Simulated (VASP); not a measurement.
# TaAgO3 in VASP 6.6.1, single-point calculation

INCAR

```
NSW = 0
IBRION = -1
NELM = 120
ISMEAR = -1
LASPH = .TRUE.
LWAVE = .FALSE.
EDIFF = 0.0001
LREAL = .FALSE.
ISIF = 2
PREC = Accurate
ALGO = VeryFast
ENCUT = 520
SIGMA = 0.02
LCHARG = .FALSE.
NBANDS = 28
GGA = PE
```

KPOINTS

```
KPOINTS created by Atomic Simulation Environment
0
Gamma
6 6 6
0 0 0
```

POSCAR

```
Ta Ag O
 1.0000000000000000
     3.9576878905999999    0.0000000000000000    0.0000000000000000
     0.0000000000000000    3.9576878905999999    0.0000000000000000
     0.0000000000000000    0.0000000000000000    3.7950269183000001
 Ta  Ag  O
   1   1   3
Cartesian
  0.0000000000000000  0.0000000000000000  0.0000000000000000
  1.9788439452999997  1.9788439452999997  1.8975134591499998
  0.0000000000000000  0.0000000000000000  1.8975134591499998
  0.0000000000000000  1.9788439452999997  0.0000000000000000
  1.9788439452999997  0.0000000000000000  0.0000000000000000
```

The recommended PBE PAW datasets give the neutral cell 40 valence electrons.

Command

```
mpirun -np 1 vasp_std
```

Task: Predict the outcome of this run.

Result: It converged. Results: gap between bands v and c on the k mesh 1.74 eV; least direct gap on the k mesh 2.13 eV; pressure 17.7 GPa. Band v is the last that the valence electrons fill when counted band by band, and c is the next.

OSZICAR

```
N       E                     dE             d eps       ncg     rms          rms(c)
RMM:   1     0.260898774154E+03    0.26090E+03   -0.19239E+04  1120   0.126E+03
RMM:   2     0.332532999299E+02   -0.22765E+03   -0.43677E+03  1120   0.324E+02
RMM:   3    -0.129668883328E+02   -0.46220E+02   -0.93162E+02  1120   0.147E+02
RMM:   4    -0.399984043516E+02   -0.27032E+02   -0.20708E+02  1120   0.775E+01
RMM:   5    -0.456753788438E+02   -0.56770E+01   -0.46458E+01  1120   0.357E+01
RMM:   6    -0.468393204745E+02   -0.11639E+01   -0.10278E+01  1120   0.162E+01
RMM:   7    -0.470992288804E+02   -0.25991E+00   -0.25823E+00  1120   0.781E+00
RMM:   8    -0.471655499599E+02   -0.66321E-01   -0.69073E-01  1120   0.390E+00
RMM:   9    -0.471823862394E+02   -0.16836E-01   -0.19137E-01  2919   0.198E+00
RMM:  10    -0.471886574210E+02   -0.62712E-02   -0.63978E-02  2923   0.839E-01
RMM:  11    -0.471893722547E+02   -0.71483E-03   -0.77996E-03  2891   0.357E-01
RMM:  12    -0.471895326223E+02   -0.16037E-03   -0.18252E-03  2493   0.140E-01    0.385E+01
RMM:  13    -0.393310850240E+02    0.78584E+01   -0.30338E+01  4478   0.276E+01    0.167E+01
RMM:  14    -0.390389849273E+02    0.29210E+00   -0.11764E+00  4236   0.630E+00    0.952E+00
RMM:  15    -0.389754822848E+02    0.63503E-01   -0.11008E-01  3828   0.255E+00    0.412E-01
RMM:  16    -0.389735072847E+02    0.19750E-02   -0.66322E-03  2856   0.480E-01    0.205E-01
RMM:  17    -0.389733933145E+02    0.11397E-03   -0.23947E-03  2732   0.287E-01    0.534E-02
RMM:  18    -0.389734654177E+02   -0.72103E-04   -0.31886E-04  2182   0.113E-01
   1 F= -.38973465E+02 E0= -.38973465E+02  d E =-.730652E-13
```

On sound settings PBE gives a gap of 1.74 eV on its mesh and a pressure of 17.8 GPa for the intended cell.

Cost: the VASP run behind this (5 atoms in its input) took 47 s of wall time on one MPI rank of Intel Xeon Platinum 8488C. The host was shared, so the time is rough.
